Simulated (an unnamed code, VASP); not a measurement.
# MnS in two plane-wave programs, part 2 of 2

One calculation is typed for both programs; each brings its own data sets and cutoff. How far apart do they land? The start cell is built, not measured: As first built, before any earlier steps moved the atoms (in the runner's words): it takes the MnSe structure with some of its atoms replaced by other elements, volume scaled by an estimate. The cell is taken from a series of VASP runs on this material, whose earlier steps may have relaxed, scaled or displaced it; both programs get it as it stands.

VASP 6.6.1 and the unnamed code.

So far: The starting structure; the unnamed code: band structure, r2SCAN, DFT+U.

## Step 3: VASP: band structure, r2SCAN, DFT+U

Level of this step: r2SCAN, DFT+U (Mn d 2 eV), spin-polarised from a ferromagnetic start; plane waves and PAW (Mn_pv, S) (VASP).

The same cell, functional, mesh and smearing now go to VASP, with its own data sets and cutoff.

Lines of VASP's logs that name or quote its potential files are left out.

INCAR reads:

```
SYSTEM = MnS
PREC = Accurate
ENCUT = 400
EDIFF = 1E-06
NELM = 100
ISMEAR = 0
SIGMA = 0.05
LREAL = .FALSE.
ALGO = Normal
METAGGA = R2SCAN
LASPH = .TRUE.
ISPIN = 2
MAGMOM = 4.593 0.099
LDAU = .TRUE.
LDAUTYPE = 2
LDAUL = 2 -1
LDAUU = 2 0
LDAUJ = 0 0
LDAUPRINT = 1
LMAXMIX = 4
LORBIT = 11
LWAVE = .FALSE.
LCHARG = .FALSE.
```

POSCAR reads:

```
MnS
1.0
    0.0000000000      2.6248614302      2.6248614302
    2.6248614302      0.0000000000      2.6248614302
    2.6248614302      2.6248614302      0.0000000000
Mn S
1 1
Direct
    0.0000000000      0.0000000000      0.0000000000
    0.5000000000      0.5000000000      0.5000000000
```

KPOINTS reads:

```
Automatic mesh
0
Gamma
7 7 7
0 0 0
```

KPOINTS_OPT reads:

```
Line mode
16
Line-mode
Reciprocal
  0.00000000   0.00000000   0.00000000 GAMMA
  0.50000000   0.00000000   0.50000000 X

  0.50000000   0.00000000   0.50000000 X
  0.50000000   0.25000000   0.75000000 W

  0.50000000   0.25000000   0.75000000 W
  0.37500000   0.37500000   0.75000000 K

  0.37500000   0.37500000   0.75000000 K
  0.00000000   0.00000000   0.00000000 GAMMA

  0.00000000   0.00000000   0.00000000 GAMMA
  0.50000000   0.50000000   0.50000000 L

  0.50000000   0.50000000   0.50000000 L
  0.62500000   0.25000000   0.62500000 U

  0.62500000   0.25000000   0.62500000 U
  0.50000000   0.25000000   0.75000000 W

  0.50000000   0.25000000   0.75000000 W
  0.50000000   0.50000000   0.50000000 L

  0.50000000   0.50000000   0.50000000 L
  0.37500000   0.37500000   0.75000000 K

  0.62500000   0.25000000   0.62500000 U
  0.50000000   0.00000000   0.50000000 X
```

Potentials, in the order of the species: Mn_pv and S (PBE family, release 64).

Run with:

```sh
mpirun -np 1 vasp_std
```

Numbers of over 12 decimals in the logs are rounded to 6 here.

Log:

```text
[banner, memory and clock lines left out]
running    1 mpi-ranks, on    1 nodes
 distrk:  each k-point on    1 cores,    1 groups
 distr:  one band on    1 cores,    1 groups

 POSCAR found type information on POSCAR MnS
 POSCAR found :  2 types and       2 ions
|                                                                             |
|               ----> ADVICE to this user running VASP <----                  |
|                                                                             |
|     You enforced a specific xc type in the INCAR file but a different       |
|     [... a line on the potential file left out ...]
|     I HOPE YOU KNOW WHAT YOU ARE DOING!                                     |
|                                                                             |

 LDA part: xc-table for (None), standard interpolation
 POSCAR, INCAR and KPOINTS ok, starting setup
 FFT: planning ... GRIDC
 FFT: planning ... GRID_SOFT
 FFT: planning ... GRID
 WAVECAR not read
 entering main loop
       N       E                     dE             d eps       ncg     rms          rms(c)
DAV:   1     0.110499054662E+03    0.11050E+03   -0.96369E+03  1288   0.110E+03
DAV:   2    -0.224565840922E+02   -0.13296E+03   -0.12688E+03  1347   0.311E+02
DAV:   3    -0.278295127505E+02   -0.53729E+01   -0.53537E+01  1424   0.710E+01
DAV:   4    -0.278964539760E+02   -0.66941E-01   -0.66930E-01  1508   0.814E+00
DAV:   5    -0.278978467482E+02   -0.13928E-02   -0.13928E-02  1498   0.117E+00    0.110E+01
DAV:   6    -0.240127466230E+02    0.38851E+01   -0.10891E+01  1257   0.424E+01    0.130E+01
DAV:   7    -0.243426673128E+02   -0.32992E+00   -0.10436E+00  1221   0.905E+00    0.797E+00
DAV:   8    -0.243652837596E+02   -0.22616E-01   -0.13646E-01  1361   0.498E+00    0.437E+00
DAV:   9    -0.243775517102E+02   -0.12268E-01   -0.38851E-02  1334   0.271E+00    0.669E-01
DAV:  10    -0.243851737794E+02   -0.76221E-02   -0.13252E-02  1340   0.161E+00    0.259E-01
DAV:  11    -0.243860415472E+02   -0.86777E-03   -0.89021E-04  1284   0.309E-01    0.130E-01
DAV:  12    -0.243860638835E+02   -0.22336E-04   -0.74329E-05  1544   0.914E-02    0.707E-02
DAV:  13    -0.243860821157E+02   -0.18232E-04   -0.45256E-05  1389   0.720E-02    0.488E-02
DAV:  14    -0.243860882726E+02   -0.61569E-05   -0.13425E-05  1340   0.513E-02    0.173E-02
DAV:  15    -0.243860896119E+02   -0.13393E-05   -0.32617E-06  1284   0.251E-02    0.475E-03
DAV:  16    -0.243860893824E+02    0.22947E-06   -0.38506E-07   678   0.765E-03
   1 F= -.24386089E+02 E0= -.24386089E+02  d E =-.120125E-15  mag=     5.0000
 Start KPOINTS_OPT (optional k-point list driver)
k-point batch [1-20\160]
       N       E                     dE             ncg
DAV:   1    -0.225703545975E+04   -0.98750E+04     1264
DAV:   2    -0.475423262581E+04   -0.24972E+04     1333
DAV:   3    -0.484231186496E+04   -0.88079E+02     1501
DAV:   4    -0.484346446159E+04   -0.11526E+01     1529
DAV:   5    -0.484349209541E+04   -0.27634E-01     1564
DAV:   6    -0.484349306664E+04   -0.97123E-03     1515
DAV:   7    -0.484349310711E+04   -0.40468E-04     1592
DAV:   8    -0.484349310876E+04   -0.16598E-05     1226
DAV:   9    -0.484349310897E+04   -0.20796E-06     1076
[...]
k-point batch [141-160\160]
       N       E                     dE             ncg
DAV:   1    -0.240448421803E+04   -0.15136E+05     1288
DAV:   2    -0.478810342004E+04   -0.23836E+04     1298
DAV:   3    -0.487782067401E+04   -0.89717E+02     1550
DAV:   4    -0.487896483867E+04   -0.11442E+01     1502
DAV:   5    -0.487898913344E+04   -0.24295E-01     1613
DAV:   6    -0.487898993480E+04   -0.80136E-03     1508
DAV:   7    -0.487898996619E+04   -0.31387E-04     1591
DAV:   8    -0.487898996732E+04   -0.11328E-05     1247
DAV:   9    -0.487898996752E+04   -0.19564E-06     1258
```

OUTCAR, selected parts (step 3):

```text
ion  position               nearest neighbor table
   1  0.000  0.000  0.000-   2 2.62   2 2.62   2 2.62   2 2.62   2 2.62   2 2.62
   2  0.500  0.500  0.500-   1 2.62   1 2.62   1 2.62   1 2.62   1 2.62   1 2.62

  LATTYP: Found a face centered cubic cell.
 ALAT       =     5.2497228604

 Subroutine GETGRP returns: Found 48 space group operations
 (whereof 48 operations were pure point group operations)

The static configuration has the point symmetry O_h .

 Found     20 irreducible k-points:

   k-points           NKPTS =     20   k-points in BZ     NKDIM =     20   number of bands    NBANDS=     15

   dimension x,y,z NGX =    24 NGY =   24 NGZ =   24
   dimension x,y,z NGXF=    48 NGYF=   48 NGZF=   48

   ENCUT  =  400.0 eV  29.40 Ry    5.42 a.u.   6.05  6.05  6.05*2*pi/ulx,y,z

   NELECT =      19.0000    total number of electrons

 k-points in reciprocal lattice and weights: Automatic mesh
   0.00000000  0.00000000  0.00000000       0.003
   0.14285714  0.00000000  0.00000000       0.023
   0.28571429  0.00000000  0.00000000       0.023
   0.42857143  0.00000000  0.00000000       0.023
   0.14285714  0.14285714  0.00000000       0.017
   0.28571429  0.14285714  0.00000000       0.070
   0.42857143  0.14285714  0.00000000       0.070
  -0.42857143  0.14285714  0.00000000       0.070
  -0.28571429  0.14285714  0.00000000       0.070
[...]
-0.42857143  0.42857143  0.14285714       0.070
  -0.28571429  0.42857143  0.14285714       0.070

atom =   1  type =  1  l = 2

 onsite density matrix

spin component  1

  0.9334 -0.0000 -0.0000 -0.0000 -0.0000
 -0.0000  0.9334  0.0000  0.0000  0.0000
 -0.0000  0.0000  0.9540 -0.0000 -0.0000
 -0.0000  0.0000 -0.0000  0.9334  0.0000
 -0.0000  0.0000 -0.0000  0.0000  0.9540

spin component  2

  0.0139  0.0000  0.0000  0.0000 -0.0000
  0.0000  0.0139  0.0000  0.0000 -0.0000
  0.0000  0.0000  0.0745  0.0000 -0.0000
  0.0000  0.0000  0.0000  0.0139  0.0000
 -0.0000 -0.0000 -0.0000  0.0000  0.0745

 occupancies and eigenvectors

  o =  0.0139  v =  0.0000  0.0000  0.0000  0.0000  0.0000  1.0000 -0.0007 -0.0000 -0.0003  0.0000      0.0000  0.0000  0.0000  0.0000  0.0000  0.0000  0.0000  0.0000  0.0000  0.0000
  o =  0.0139  v =  0.0000  0.0000  0.0000  0.0000  0.0000  0.0000  0.3892 -0.0000 -0.9212  0.0000      0.0000  0.0000  0.0000  0.0000  0.0000  0.0000  0.0000  0.0000  0.0000  0.0000
  o =  0.0139  v =  0.0000  0.0000  0.0000  0.0000  0.0000  0.0008  0.9212 -0.0000  0.3892  0.0000      0.0000  0.0000  0.0000  0.0000  0.0000  0.0000  0.0000  0.0000  0.0000  0.0000
  o =  0.0745  v =  0.0000  0.0000  0.0000  0.0000  0.0000  0.0000  0.0000  1.0000  0.0000  0.0032      0.0000  0.0000  0.0000  0.0000  0.0000  0.0000  0.0000  0.0000  0.0000  0.0000
  o =  0.0745  v =  0.0000  0.0000  0.0000  0.0000  0.0000 -0.0000 -0.0000 -0.0032  0.0000  1.0000      0.0000  0.0000  0.0000  0.0000  0.0000  0.0000  0.0000  0.0000  0.0000  0.0000
  o =  0.9334  v =  1.0000  0.0000  0.0000  0.0000  0.0000  0.0000  0.0000  0.0000  0.0000  0.0000      0.0000  0.0000  0.0000  0.0000  0.0000  0.0000  0.0000  0.0000  0.0000  0.0000
  o =  0.9334  v =  0.0000  0.9985  0.0000 -0.0548  0.0000  0.0000  0.0000  0.0000  0.0000  0.0000      0.0000  0.0000  0.0000  0.0000  0.0000  0.0000  0.0000  0.0000  0.0000  0.0000
  o =  0.9334  v =  0.0000  0.0548  0.0000  0.9985 -0.0000  0.0000  0.0000  0.0000  0.0000  0.0000      0.0000  0.0000  0.0000  0.0000  0.0000  0.0000  0.0000  0.0000  0.0000  0.0000
  o =  0.9540  v =  0.0000 -0.0000  0.9999 -0.0000  0.0125  0.0000  0.0000  0.0000  0.0000  0.0000      0.0000  0.0000  0.0000  0.0000  0.0000  0.0000  0.0000  0.0000  0.0000  0.0000
  o =  0.9540  v =  0.0000  0.0000  0.0125 -0.0000 -0.9999  0.0000  0.0000  0.0000  0.0000  0.0000      0.0000  0.0000  0.0000  0.0000  0.0000  0.0000  0.0000  0.0000  0.0000  0.0000

 average (electrostatic) potential at core
       1 -74.1574       2 -88.0093

 E-fermi :   6.2522

 spin component 1
 k-point     1 :       0.0000    0.0000    0.0000
  band No.  band energies     occupation
    ...
      8       1.5348      1.00000
      9       1.5348      1.00000
     10       4.4518      1.00000
     11       4.4519      1.00000
     12       4.4519      1.00000
     13       8.3552      0.00000
     14      15.0440      0.00000
     15      15.0440      0.00000

 k-point     2 :       0.1429    0.0000    0.0000
  band No.  band energies     occupation
    ...
      8       1.5960      1.00000
      9       1.5960      1.00000
     10       3.4472      1.00000
     11       4.7946      1.00000
     12       4.7946      1.00000
     13       9.4682      0.00000
     14      13.8472      0.00000
     15      14.8564      0.00000

 k-point     3 :       0.2857    0.0000    0.0000
  band No.  band energies     occupation
    ...
      8       1.7575      1.00000
      9       1.7576      1.00000
     10       2.5986      1.00000
     11       5.4595      1.00000
     12       5.4595      1.00000
     13      10.1554      0.00000
     14      13.3358      0.00000
     15      13.3358      0.00000

 k-point     4 :       0.4286    0.0000    0.0000
  band No.  band energies     occupation
    ...
      8       1.8929      1.00000
      9       1.8929      1.00000
     10       2.4864      1.00000
     11       5.9653      1.00000
     12       5.9653      1.00000
     13       9.6324      0.00000
     14      12.2033      0.00000
     15      12.2034      0.00000

 k-point     5 :       0.1429    0.1429    0.0000
  band No.  band energies     occupation
    ...
      8       1.5116      1.00000
      9       1.5706      1.00000
     10       4.1023      1.00000
     11       4.2914      1.00000
     12       4.2914      1.00000
     13       9.9709      0.00000
     14      13.7130      0.00000
     15      14.1098      0.00000

 k-point     6 :       0.2857    0.1429    0.0000
  band No.  band energies     occupation
    ...
      8       1.6214      1.00000
      9       1.7653      1.00000
     10       2.9648      1.00000
     11       4.4566      1.00000
     12       5.0165      1.00000
     13      10.8452      0.00000
     14      12.3313      0.00000
     15      13.2758      0.00000

  Total        0.0158008      0.0158008      0.0158008     -0.0000000      0.0000000      0.0000000
  in kB        0.6999058      0.6999058      0.6999058     -0.0000000      0.0000000      0.0000000
  external PRESSURE =       0.6999058 kB  Pullay stress =       0.0000000 kB

  energy-cutoff  :      400.00
  volume of cell :       36.17
      direct lattice vectors                 reciprocal lattice vectors
     0.000000000  2.624861430  2.624861430    -0.190486246  0.190486246  0.190486246
     2.624861430  0.000000000  2.624861430     0.190486246 -0.190486246  0.190486246
     2.624861430  2.624861430  0.000000000     0.190486246  0.190486246 -0.190486246

 POSITION                                       TOTAL-FORCE (eV/Angst)
 -----------------------------------------------------------------------------------
      0.00000      0.00000      0.00000         0.000000     -0.000000      0.000000
      2.62486      2.62486      2.62486         0.000000      0.000000     -0.000000
 -----------------------------------------------------------------------------------
    total drift:                                0.000000     -0.000000     -0.000000

  FREE ENERGIE OF THE ION-ELECTRON SYSTEM (eV)
  ---------------------------------------------------
  free  energy   TOTEN  =       -24.3860893824 eV

  energy  without entropy=      -24.3860893824  energy(sigma->0) =      -24.38608938

 total charge
# of ion       s       p       d       tot
------------------------------------------
    1        0.215   6.156   4.882  11.252
    2        1.308   2.487   0.000   3.796
--------------------------------------------------
tot          1.523   8.643   4.882  15.048

 magnetization (x)
# of ion       s       p       d       tot
------------------------------------------
    1        0.049   0.035   4.508   4.593
    2        0.025   0.074   0.000   0.099
--------------------------------------------------
tot          0.073   0.110   4.508   4.691

[... 6 further parts left out ...]
```

The cell holds one magnetic atom, so no antiferromagnetic order fits into it. Experiment finds antiferromagnetic order in this phase (below 150 K, arxiv:1108.4537), so this ferromagnetic run describes another state. Direct gaps are counted within one spin. The valence top and the conduction bottom belong to opposite spins.

## Step 4: Differences

Known differences besides the potentials themselves: U acts on the PAW sphere in VASP and on atomic orbitals in the unnamed code, so only states and trends compare; VASP keeps PBE cores, the unnamed code makes them for the functional; the data sets hold 21 valence electrons in the unnamed code (default PAW (the set named soft_2) files) and 19 in VASP; the cutoff is 500 eV in the unnamed code and 400 eV in VASP; site moments are counted in spheres of each program's own size. Total energies have different zeros and are not compared.

Both answers:

| quantity | unnamed code | VASP | difference |
| --- | --- | --- | --- |
| pressure (GPa) | 0.68 | 0.07 | +0.61 |
| pressure without the unnamed code's Pulay correction (GPa) | 0.59 | 0.07 | +0.52 |
| total moment (μB) | 5.00 | 5.00 | 0.00 |
| moment on Mn1 (μB) | 4.54 | 4.59 | -0.06 |
| moment on S2 (μB) | 0.13 | 0.10 | +0.03 |

The unnamed code's pressure holds a Pulay correction of 0.09 GPa; VASP's holds none.

## Step 5: unnamed code: single point, r2SCAN, DFT+U

A single point gives forces, pressure and levels at one fixed geometry, so differences don't come from the geometry; what else differs is listed under the comparison.

The cell is taken from a series of VASP runs on this material, whose earlier steps may have relaxed, scaled or displaced it; both programs get it as it stands.

input.yaml reads:

```yaml
crystal:
  lattice:
    - [0.0, 2.6248614302, 2.6248614302]
    - [2.6248614302, 0.0, 2.6248614302]
    - [2.6248614302, 2.6248614302, 0.0]
  atoms:
    - { symbol: Mn, position: [0.0, 0.0, 0.0], spin: 4.593 }
    - { symbol: S, position: [0.5, 0.5, 0.5], spin: 0.099 }
hamiltonian:
  xc: r2scan
  pseudopotentials: { kind: paw }
  hubbard: { sites: [{ species: Mn, l: d, u_eff: 2.0 }] }
magnetization:
  spin_polarized: true
kpoints:
  mp_grid: { grid: [11, 11, 11] }
scf:
  occupations: { method: tetrahedron }
output:
  forces: true
  stress: true
```

Run with:

```sh
dft run input.yaml --threads 2 --pin off --max-ram 4608MiB --backend cpu --events-out ev --progress --plain --runs-dir out
```

Log:

```text
Warning: output.forces, output.stress, relax.cell or npt_langevin: where a Kohn–Sham band that disperses or a degenerate level is filled in part under the method tetrahedron, the forces or the stress that this run publishes need not agree with its energy (scf.occupations.method in the input reference, under Limitations); prefer a smearing scheme for the forces or the stress
[...]
k-point 1 ↑: bands = [... 7 lower, 4.7427, 4.8408, 4.8408, 7.5429, 8.1997, 8.1997, 12.4718, 17.9940, ... 2 higher]
  k-point 2 ↑: bands = [... 7 lower, 4.4898, 4.9197, 4.9197, 6.6606, 8.5604, 8.5604, 13.4246, 17.1761, ... 2 higher]
  k-point 55 ↓: bands = [... 7 lower, 6.1079, 12.3847, 12.6764, 12.8331, 13.1091, 13.3652, 16.2983, 17.8973, ... 2 higher]
Occupation matrices written to <dir>
[key lines of the parts left out:]
SCF converged after 14 iterations
Magnetization: 5.0000 μB (13.0000 up, 8.0000 down)
Free energy (F): -4811.551788 eV
Fermi energy:    9.624514 eV
P = ⅓ Tr σ = 0.6623 GPa (6.623 kbar)
```

The job ended after 9 s (2 threads of Arm Neoverse V2, shared host; peak memory 0.5 GiB; 17 s of CPU time).

The run ends at a pressure of 0.66 GPa.

## Step 6: VASP: single point, r2SCAN, DFT+U

The same cell, functional, mesh and smearing now go to VASP, with its own data sets and cutoff.

Changes to INCAR since step 3:

```diff
@@ -5,3 +5,3 @@
 NELM = 100
-ISMEAR = 0
+ISMEAR = -5
 SIGMA = 0.05
@@ -23 +23,2 @@
 LCHARG = .FALSE.
+NEDOS = 2001
```

POSCAR is that of step 3.

KPOINTS reads:

```
Automatic mesh
0
Gamma
11 11 11
0 0 0
```

Run with:

```sh
mpirun -np 1 vasp_std
```

Log:

```text
[banner, memory and clock lines left out]
running    1 mpi-ranks, on    1 nodes
[...]
[... a notice as in an earlier step ...]

 LDA part: xc-table for (None), standard interpolation
 POSCAR, INCAR and KPOINTS ok, starting setup
[...]
entering main loop
       N       E                     dE             d eps       ncg     rms          rms(c)
DAV:   1     0.112697388743E+03    0.11270E+03   -0.97946E+03  3536   0.111E+03
DAV:   2    -0.221446344233E+02   -0.13484E+03   -0.12881E+03  3717   0.312E+02
DAV:   3    -0.278272461197E+02   -0.56826E+01   -0.56602E+01  4102   0.723E+01
DAV:   4    -0.278972052461E+02   -0.69959E-01   -0.69948E-01  4027   0.826E+00
[...]
DAV:  14    -0.243869951001E+02   -0.58869E-05   -0.13516E-05  3850   0.510E-02    0.172E-02
DAV:  15    -0.243869964278E+02   -0.13276E-05   -0.32320E-06  3584   0.250E-02    0.474E-03
DAV:  16    -0.243869961963E+02    0.23145E-06   -0.37411E-07  2012   0.758E-03
   1 F= -.24386996E+02 E0= -.24386996E+02  d E =0.000000E+00  mag=     5.0000
```

From OUTCAR (step 6):

```text
  Total        0.0129620      0.0129620      0.0129620      0.0000000      0.0000000     -0.0000000
  in kB        0.5741607      0.5741607      0.5741607      0.0000000      0.0000000     -0.0000000
  external PRESSURE =       0.5741607 kB  Pullay stress =       0.0000000 kB

 POSITION                                       TOTAL-FORCE (eV/Angst)
 -----------------------------------------------------------------------------------
      0.00000      0.00000      0.00000        -0.000000     -0.000000      0.000000
      2.62486      2.62486      2.62486         0.000000      0.000000      0.000000
 -----------------------------------------------------------------------------------
    total drift:                                0.000000     -0.000000     -0.000000

  FREE ENERGIE OF THE ION-ELECTRON SYSTEM (eV)
  ---------------------------------------------------
  free  energy   TOTEN  =       -24.3869961963 eV

  energy  without entropy=      -24.3869961963  energy(sigma->0) =      -24.38699620

 magnetization (x)
# of ion       s       p       d       tot
------------------------------------------
    1        0.049   0.036   4.508   4.593
    2        0.025   0.074   0.000   0.099
--------------------------------------------------
tot          0.074   0.109   4.508   4.691

[... 1 part as in an earlier step ...]

[... 2 further parts left out ...]
[key lines of the parts left out:]
E-fermi :   6.0221
```

The gap is read on the k-mesh alone, so it is an upper bound where the band edges lie off the mesh.

## Step 7: Side by side

Compared:

| quantity | unnamed code | VASP | difference |
| --- | --- | --- | --- |
| pressure (GPa) | 0.66 | 0.06 | +0.60 |
| pressure without the unnamed code's Pulay correction (GPa) | 0.58 | 0.06 | +0.52 |
| gap on the k mesh (eV) | 1.043 | 0.878 | +0.165 |
| total moment (μB) | 5.00 | 5.00 | 0.00 |
| moment on Mn1 (μB) | 4.54 | 4.59 | -0.06 |
| moment on S2 (μB) | 0.13 | 0.10 | +0.03 |

A gap on the mesh is an upper bound, since the band edges may lie between its points. The unnamed code's pressure holds a Pulay correction of 0.09 GPa; VASP's holds none.

## Step 8: Outcome

```yaml
difference_in_total_moment_band_structure_r2scan_dft_u: 0 μB
difference_in_pressure_band_structure_r2scan_dft_u: 0.61 GPa
difference_in_gap_on_the_k_mesh_single_point_r2scan_dft_u: 0.17 eV
difference_in_pressure_single_point_r2scan_dft_u: 0.60 GPa
```

**Reading.** The difference in gap on the k mesh is 0.17 eV (single point, r2SCAN, DFT+U). How closely two codes agree says nothing of how well the functional describes the real material.

[Lines on the potential files, build, host, timing and source positions are cut from VASP's logs without a mark.]

[Logs are printed without paths, hosts, clocks, repeated set-up lines and the standing remarks that a program may print on its own settings, such as how far it seeks lower states.]

[Hosts, paths, dates, database ids (printed as entryN), source tags and the programs' standing remarks are cut or masked in the printed files.]
